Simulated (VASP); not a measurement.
Here is a VASP 6.6.1 calculation.

Contents of INCAR:

```
SYSTEM = RbIO3
ALGO = Normal
EDIFF = 1E-6
ENCUT = 520
GGA = CA
ISIF = 2
ISMEAR = 0
LASPH = .True.
LCHARG = .True.
LELF = .True.
LREAL = .False.
LVHAR = .True.
LWAVE = .False.
NBANDS = 25
NELM = 100
PREC = Accurate
SIGMA = 0.1
```

File KPOINTS:

```
k-points
0
Gamma
  6 6 6
  0 0 0
```

File POSCAR:

```
RbIO3
1.0
    3.1877289266      1.8404361539      2.6221107206
   -3.1877289266      1.8404361539      2.6221107206
    0.0000000000     -3.6808723078      2.6221107206
Rb I O
1 1 3
Direct
    0.5156429500      0.5156429500      0.5156429500
    0.0010502000      0.0010502000      0.0010502000
    0.0365325900      0.6019416700      0.0365325900
    0.0365325900      0.0365325900      0.6019416700
    0.6019416700      0.0365325900      0.0365325900
```

Potentials or basis: VASP PAW LDA potentials, release 64 (Rb_sv, I, O).

Command:

```sh
$ cat potpaw_LDA.64/Rb_sv/POTCAR potpaw_LDA.64/I/POTCAR potpaw_LDA.64/O/POTCAR > POTCAR
$ mpirun -np 1 vasp_std > vasp.out
```

Question: Estimate the largest force.

Answer: 0.365 eV/Å.

Question: Estimate the pressure.

Answer: -2.5 GPa.

Question: Predict the band gap on the k mesh.

Answer: 2.73 eV, direct.

Forces on the atoms (eV/Å):
```
Rb   0.000  0.000 -0.056
I    0.000  0.000  0.365
O    0.150 -0.087 -0.103
O    0.000  0.173 -0.103
O   -0.150 -0.087 -0.103
```

Caveat: spin-orbit coupling is left out, which moves the levels of the heavy elements. A hybrid or GW would open this gap; LDA tends to underestimate it.

Timing: the LDA single point behind this (5 atoms in its input) needed 48 s of wall time on one MPI rank of Intel Xeon Platinum 8488C (Sapphire Rapids). The host was shared with other jobs, which can slow a run.
